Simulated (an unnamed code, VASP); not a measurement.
# Cross-check of SnSe between VASP and the unnamed code, part 2 of 2

Aim: how closely do two programs agree when they are given the same cell, functional and k mesh? The cell is taken from a series of runs on this material, whose earlier steps may have relaxed, scaled, displaced or heated it; both programs get it as it stands.

VASP 6.6.1 and the unnamed code.

So far: Set-up; VASP: zone-centre phonons, LDA.

In doubt: the program warns that the response may not be converged on this k-mesh, which bears on the force constants and all frequencies.

## Step 3: unnamed code: zone-centre phonons, LDA

Level of this step: the unnamed code beside VASP: Kohn-Sham DFT, plane waves, LDA (unnamed code).

The unnamed code runs on its default PAW (the set named soft_2) files.

The same cell, functional (in two slightly different forms) and mesh now go to the unnamed code, which takes its cutoff from its data sets.

Contents of input.yaml:

```yaml
crystal:
  lattice:
    - [0.0, 2.946261913, 2.946261913]
    - [2.946261913, 0.0, 2.946261913]
    - [2.946261913, 2.946261913, 0.0]
  atoms:
    - { symbol: Sn, position: [0.0, 0.0, 0.0] }
    - { symbol: Se, position: [0.5, 0.5, 0.5] }
kpoints:
  mp_grid: { grid: [8, 8, 8] }
hamiltonian:
  xc: lda
scf:
  occupations: { method: fixed }
output:
  eigenvalues: true
phonons:
  method: dfpt
  dielectric: true
  rigid_motions: translations
```

Command:

```console
dft run input.yaml --threads 4 --pin off --max-ram 7168MiB --backend cpu --events-out ev --progress --plain --runs-dir out
```

Numbers of over 12 decimals in the logs are rounded to 6 here.

Output:

```text
Engine: dft, aarch64-unknown-linux-gnu
Pseudopotentials: kind: paw
Pseudopotential: Sn, paw, valence charge 14, recommended cutoff 420 eV (normal), Sn.paw
Pseudopotential: Se, paw, valence charge 16, recommended cutoff 420 eV (normal), Se.paw
Functional definition: SPW92
  exchange = slater_x
  correlation = pw_c
Crystal: 2 atoms, lattice volume = 51.150 Å³
Basis set: ecut = 420 eV, 965 PW (Γ), exchange–correlation on 60×60×60 points (8 copies of the dense FFT grid, shifted against one another)
Bands: 19, of which v1, the nominal top of the filled ones, is band 15 counted from 1 (14 counted from 0)
Symmetry: 48 space group operations
k-points: 59 of 512 (irreducible under 8 space group operations, time reversal used)
Non-local potential: Sn, projectors of the file, l = 0: 2, l = 1: 2, l = 2: 2, l = 3: 2
Non-local potential: Se, projectors of the file, l = 0: 2, l = 1: 2, l = 2: 3, l = 3: 1
PAW form: soft (Blöchl's): semilocal exchange-correlation on the pseudo side does not see the compensation charge
PAW frozen core: Sn, regenerated for the run's functional, and the local potential with it (the file was generated under x = pbe(κ = 0.804, μ = 0.219515), c = pbe(β = 0.066725))
PAW frozen core: Se, regenerated for the run's functional, and the local potential with it (the file was generated under x = pbe(κ = 0.804, μ = 0.219515), c = pbe(β = 0.066725))
PAW one-centre angular grid: Sn, 590 points (default); XC on 64 Gauss nodes
PAW one-centre angular grid: Se, 590 points (default); XC on 64 Gauss nodes
Initial density: superposition of atomic densities (neutral atoms: chi_scale 0, normalization atom), corrected by the library's trained network
Initial wavefunctions: pseudopotential atomic-orbital guess
Functional: x = slater, c = lda
SCF iter   1: F=—  HF=-11263.664313 eV  |F-HF|=—  |Δ(HF+E_count)|=         —  Δρ=5.35e-3  dr2=7.71e-3  ethr=1.77e-3  ⟨swp⟩=5.0  Hψ=4667  notcnv=0  defer=91
preconditioner: auto → none  [insulator: Δε(μ)=0.768 eV  Ē_g=17.476 eV  n_scr=14 (ndim 8)  ℏωp=23.2 eV  f_vac=0.008  ε∞_Penn≈2.8]
SCF iter   2: F=—  HF=-11263.659680 eV  |F-HF|=—  |Δ(HF+E_count)|=   4.63e-3  Δρ=2.16e-3  dr2=1.02e-3  ethr=2.57e-5  ⟨swp⟩=2.1  Hψ=2282  notcnv=0  defer=107
SCF iter   3: F=—  HF=-11263.659352 eV  |F-HF|=—  |Δ(HF+E_count)|=   3.28e-4  Δρ=4.17e-4  dr2=1.79e-4  ethr=3.39e-6  ⟨swp⟩=2.0  Hψ=1840  notcnv=0  defer=107
SCF iter   4: F=—  HF=-11263.659294 eV  |F-HF|=—  |Δ(HF+E_count)|=   5.82e-5  Δρ=1.76e-4  dr2=7.67e-6  ethr=5.96e-7  ⟨swp⟩=3.0  Hψ=2126  notcnv=0  defer=105
SCF iter   5: F=—  HF=-11263.659294 eV  |F-HF|=—  |Δ(HF+E_count)|=   2.73e-7  Δρ=2.67e-5  dr2=2.04e-7  ethr=2.56e-8  ⟨swp⟩=2.0  Hψ=2006  notcnv=0  defer=6
SCF iter   6: F=—  HF=-11263.659292 eV  |F-HF|=—  |Δ(HF+E_count)|=   2.16e-6  Δρ=7.55e-6  dr2=1.50e-8  ethr=6.80e-10  ⟨swp⟩=2.0  Hψ=1993  notcnv=0
SCF iter   7: F=—  HF=-11263.659292 eV  |F-HF|=—  |Δ(HF+E_count)|=  8.26e-10  Δρ=1.38e-6  dr2=6.70e-10  ethr=5.01e-11  ⟨swp⟩=2.0  Hψ=1256  notcnv=0
SCF iter   8: F=-11263.659292 eV  HF=-11263.659292 eV  |F-HF|=3.64e-12  |Δ(HF+E_count)|=  5.38e-10  Δρ=8.89e-8  dr2=2.10e-12  ethr=1.00e-12  ⟨swp⟩=7.1  Hψ=6301  notcnv=0
SCF 1 converged in 8 iterations: F = -11263.659292 eV  dr2 = 2.10e-12
  greatest PAW one-centre occupation: 1.000 electrons in one spin orbital (limit 2), on the Se atom at site 1 (counted from 0), in its partial waves of l = 2
NSCF: frozen V_eff on 59 k-points
NSCF: frozen V_eff on 23 k-points
DFPT response loops at Γ: preconditioner auto → none (the input reference at scf.mixing.eps_inf says where Resta's filter doesn't serve); β = 0.50; Broyden in place of MSR1
── the response to a field inside a basis, on 18×18×18 k-points: an SCF that follows is theirs, and a resumed run solves both again ──
Bands: 16, of which v1, the nominal top of the filled ones, is band 15 counted from 1 (14 counted from 0)
k-points: 570 of 5832 (irreducible under 12 space group operations)
Initial density: handed on by an earlier stage of this run
Initial wavefunctions: pseudopotential atomic-orbital guess (no wavefunctions were taken with the density)
Eigensolver: Dense (570 Hₖ)
SCF iter   1: F=—  HF=-11263.645152 eV  |F-HF|=—  |Δ(HF+E_count)|=         —  Δρ=3.00e-4  dr2=7.43e-5  ethr=1.00e-1
preconditioner: auto → none  [insulator: Δε(μ)=0.155 eV  Ē_g=15.505 eV  n_scr=14 (ndim 8)  ℏωp=23.2 eV  f_vac=0.008  ε∞_Penn≈3.2]
SCF iter   2: F=—  HF=-11263.645132 eV  |F-HF|=—  |Δ(HF+E_count)|=   2.03e-5  Δρ=1.20e-4  dr2=5.56e-6  ethr=2.48e-7
SCF iter   3: F=—  HF=-11263.645130 eV  |F-HF|=—  |Δ(HF+E_count)|=   2.06e-6  Δρ=5.97e-5  dr2=1.17e-6  ethr=1.85e-8
SCF iter   4: F=—  HF=-11263.645130 eV  |F-HF|=—  |Δ(HF+E_count)|=   1.11e-7  Δρ=2.34e-5  dr2=1.95e-7  ethr=3.90e-9
SCF iter   5: F=-11263.645130 eV  HF=-11263.645130 eV  |F-HF|=2.75e-9  |Δ(HF+E_count)|=   3.71e-8  Δρ=5.25e-6  dr2=8.96e-9  ethr=6.50e-10
SCF 1 converged in 5 iterations: F = -11263.645130 eV  dr2 = 8.96e-9
DFPT response loops at Γ: preconditioner auto → Resta (q_TF=auto, 2.496 Å⁻¹)  ε∞=19.6 (no band partly filled); β = 1.00, the filter's whole step (`scf.mixing.beta` (0.50) is not read by the response loops at its default; to damp them type it under 1.00, their step now; it binds the ground state too); Broyden in place of MSR1
WARN: field response: inside a basis, on 18×18×18 points, no mesh in reach settles it: take ε∞, Z* and everything formed from them with what they may err, as stated (eps_inf_uncertainty, zstar_uncertainty_e), and compare with field_mesh: kpoints on a denser kpoints.mp_grid
WARN: field response: ε∞ stands inside a basis, on 18×18×18 points; the force constants stand on the 8×8×8 k-mesh, whose period is 3.79 times the interband length at k = (0.0000, 0.0000, -0.5000), direct gap 0.897 eV, under 14: take them and everything formed from them as unconverged, and compare with a denser kpoints.mp_grid
SCF converged after 8 iterations
Free energy (F): -11263.659292 eV
Harris-Foulkes:  -11263.659292 eV  (|F-HF|=3.64e-12)
Internal energy: -11263.659292 eV  (E = F + TS)
E sigma→0 (E₀):  -11263.659292 eV
Fermi energy:    9.561648 eV
--- Per-component energies (eV) ---
  E_band       = -461.995616
  E_kinetic    = 306.397422
  E_local      = -3231.971929  (includes V_loc(G=0)·N_el)
  E_nonlocal   = -617.497142
  E_hartree    = 1707.888158
  E_xc         = -484.130124
  E_vxc        = -198.700526  (∫ρ·V_xc dr)
  E_paw        = -5818.351035  (= ΣΔE_a)
  E_vpaw       = -135.999083  (= ΣTr[D̂ρ^β])
  E_aug_tail   = -0.000652  (compensation charges beyond the density's cutoff)
  E_ewald      = -3128.636249
  E_core_change = 2.642261  (= ΣΔE_core)
  E_smearing   = -0.000000  (= −TS)
  E_closure    = 0.000000  (closes the sum)
  Σ components = -11263.659292   (vs F -11263.659292, Δ=0.00e0)
--- Band table (eV; the first three rows and the last of 59) ---
  k-point 0: bands = [... 11 lower, 4.6858, 7.3554, 7.3554, 7.3554, 14.1639, 14.1639, 14.1639, 15.5168]
  k-point 1: bands = [... 11 lower, 3.9877, 7.3769, 7.3769, 7.9055, 13.2205, 13.3626, 13.3626, 15.4939]
  k-point 2: bands = [... 11 lower, 2.7478, 7.4505, 7.4505, 8.7195, 11.8949, 12.1296, 12.1296, 15.8048]
  k-point 58: bands = [... 11 lower, 2.5063, 4.6097, 4.6097, 8.9116, 11.1666, 14.5410, 14.5410, 17.1099]
--- Phonons (Γ-DFPT): 2 representative perturbations + reference, on 59 of 512 k-points (Σ response iterations 5) ---
  k mesh reduced under 8 symmetry operations, with k and −k counted as one. Each operation leaves every solved perturbation unchanged. A smaller set is not considered because the run solves the response to a homogeneous field
  ASR residual: 3.091e-5 → 0.000e0 eV/Å²; symmetrization residual: 8.091e-6 eV/Å²
  ASR residual per site (eV/Å²): 3.09e-5 1.25e-5
  Γ frequencies (cm⁻¹): 0.00 0.00 0.00 47.23 47.23 47.23
  ε∞ (high-frequency dielectric tensor):
      147.367204    -0.000000     0.000000
       -0.000000   147.367204    -0.000000
        0.000000    -0.000000   147.367204
  ε⁰ (static dielectric tensor: ions relaxed, cell fixed):
      518.597812     0.000000    -0.000000
        0.000000   518.597812    -0.000000
       -0.000000    -0.000000   518.597812
  ε⁰ − ε∞ (ionic part):
      371.230608     0.000000    -0.000000
        0.000000   371.230608     0.000000
       -0.000000     0.000000   371.230608
  softest optical mode at Γ: 47.23 cm⁻¹; the repairs (sum rule, projections) moved no ω² at Γ by more than (0.49 cm⁻¹)²
  Born effective charges Z* (e; rows j = field, columns β = displacement):
    site 0:
         6.38898    0.00000    0.00000
        -0.00000    6.38898    0.00000
        -0.00000   -0.00000    6.38898
    site 1:
        -6.38898   -0.00000   -0.00000
         0.00000   -6.38898   -0.00000
         0.00000    0.00000   -6.38898
  Z* charge neutrality: 4.177e-4 e pre-enforcement
  solved inside a basis spanned on kpoints, on 18×18×18 k-points, which do not settle them: ε∞ is read to err by 7.2e3, Z* by 3.2e2 e (field_mesh: kpoints solves on kpoints); Z* is corrected for what the basis lacks
  optical modes at Γ without the LO–TO term, one row a degenerate level:
      ω (cm⁻¹)  modes    IR ((D/Å)²/amu)
         47.23      3            59.5739
  optical modes at Γ + LO–TO along q̂ = [1.0000, 0.0000, 0.0000]:
      ω (cm⁻¹)  modes    IR ((D/Å)²/amu)
         47.23      2            39.7160
         88.60      1            19.8580
  optical modes at Γ + LO–TO along q̂ = [0.0000, 1.0000, 0.0000]:
      ω (cm⁻¹)  modes    IR ((D/Å)²/amu)
         47.23      2            39.7160
         88.60      1            19.8580
  optical modes at Γ + LO–TO along q̂ = [0.0000, 0.0000, 1.0000]:
      ω (cm⁻¹)  modes    IR ((D/Å)²/amu)
         47.23      2            39.7160
         88.60      1            19.8580
```

The job ended after 53 s (4 threads of Arm Neoverse V2, shared host).

In the SCF lines HF is the Harris–Foulkes energy and dr2 the Hartree energy of the density residual, in eV; the loop may stop once dr2 is under the threshold and the program's other checks hold. Hψ counts applications of the Hamiltonian.

## Step 4: Side by side

Known differences besides the potentials themselves: the two LDA forms differ slightly; fixed occupations in the unnamed code, narrow Gaussian smearing in VASP; VASP's response is taken on the typed mesh, the unnamed code refines its own for the field response alone; the data sets hold 30 valence electrons in the unnamed code (on its default PAW (the set named soft_2) files) and 20 in VASP; the cutoff is 420 eV in the unnamed code and 500 eV in VASP; VASP's log shows a relativistic correction to its local exchange, the unnamed code's none. Total energies have different zeros and are not compared.

Both answers:

```csv
quantity,unnamed code,VASP,difference
optical mode 1 to 3 (cm⁻¹),47.2,51.5,-4.2
```

Not compared: the dielectric constant (VASP's run gives none, or none that is converged on this mesh at a gap this small). Modes are paired by rising frequency, not by their patterns, so a pair may set unlike modes beside each other; they are those without the splitting of longitudinal modes.

## Step 5: Outcome

```json
{
  "r.m.s. difference of the optical zone-centre modes, each program's sorted by frequency (zone-centre phonons, LDA)": "4.2 cm⁻¹"
}
```

The r.m.s. difference of the optical zone-centre modes, each program's sorted by frequency is 4.2 cm⁻¹ (zone-centre phonons, LDA). The data sets hold unlike numbers of valence electrons (30 in the unnamed code and 20 in VASP), so part of the differences may come from the potentials. Such differences can come from data sets, numerical settings and the points named under the comparisons, not from the functional's error against experiment.

[Lines on the potential files, build, host, timing and source positions are cut from VASP's logs without a mark.]

[Logs are printed without paths, hosts, clocks, repeated set-up lines and the standing remarks that a program may print on its own settings, such as how far it seeks lower states.]

[Hosts, paths, dates, database ids (printed as entryN), source tags and the programs' standing remarks are cut or masked in the printed files.]

[VASP runs that did not converge can be left out without a line of their own.]
